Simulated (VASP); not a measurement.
A run of VASP 6.6.1:

The input INCAR:

```
SYSTEM = Ti3Ag
PREC     = Accurate       ! precision mode
ENCUT    = 520            ! plane-wave cutoff, eV
EDIFF    = 1E-7           ! SCF threshold, eV
ISMEAR   = -1             ! smearing method
SIGMA    = 0.05           ! smearing width, eV
LREAL    = .FALSE.        ! projectors in reciprocal space
LASPH    = .TRUE.         ! aspherical terms in the spheres
NELM     = 60             ! most SCF steps
ALGO     = Normal         ! electronic algorithm
ISIF     = 2              ! what is computed and relaxed
LWAVE    = .FALSE.        ! write WAVECAR
LCHARG   = .FALSE.        ! write CHGCAR
GGA      = PS             ! functional
NBANDS   = 32             ! bands
```

File KPOINTS:

```
regular mesh
0
G
  9 9 9
  0 0 0
```

The input POSCAR:

```
Ti3Ag
1.0
    4.0988070000      0.0000000000      0.0000000000
    0.0000000000      4.0988070000      0.0000000000
    0.0000000000      0.0000000000      4.0168308600
Ti Ag
3 1
Direct
    0.5000000000      0.5000000000      0.0000000000
    0.5000000000      0.0000000000      0.5000000000
    0.0000000000      0.5000000000      0.5000000000
    0.0000000000      0.0000000000      0.0000000000
```

Potentials or basis: VASP PAW PBE potentials, release 64 (Ti_sv, Ag).

Run with:

```bash
$ cat potpaw_PBE.64/Ti_sv/POTCAR potpaw_PBE.64/Ag/POTCAR > POTCAR
$ mpirun -np 1 vasp_std > vasp.out
```

Hardware: 1 thread of AMD EPYC 7R13 Processor (Zen 3) (shared host).

**Question.** How long does it take, and how much memory?

**Answer.** Wall time 2 min on 1 thread of AMD EPYC 7R13 Processor (Zen 3), on a shared host, peak memory 0.24 GiB. Counts: scf iterations 17, k points 75.
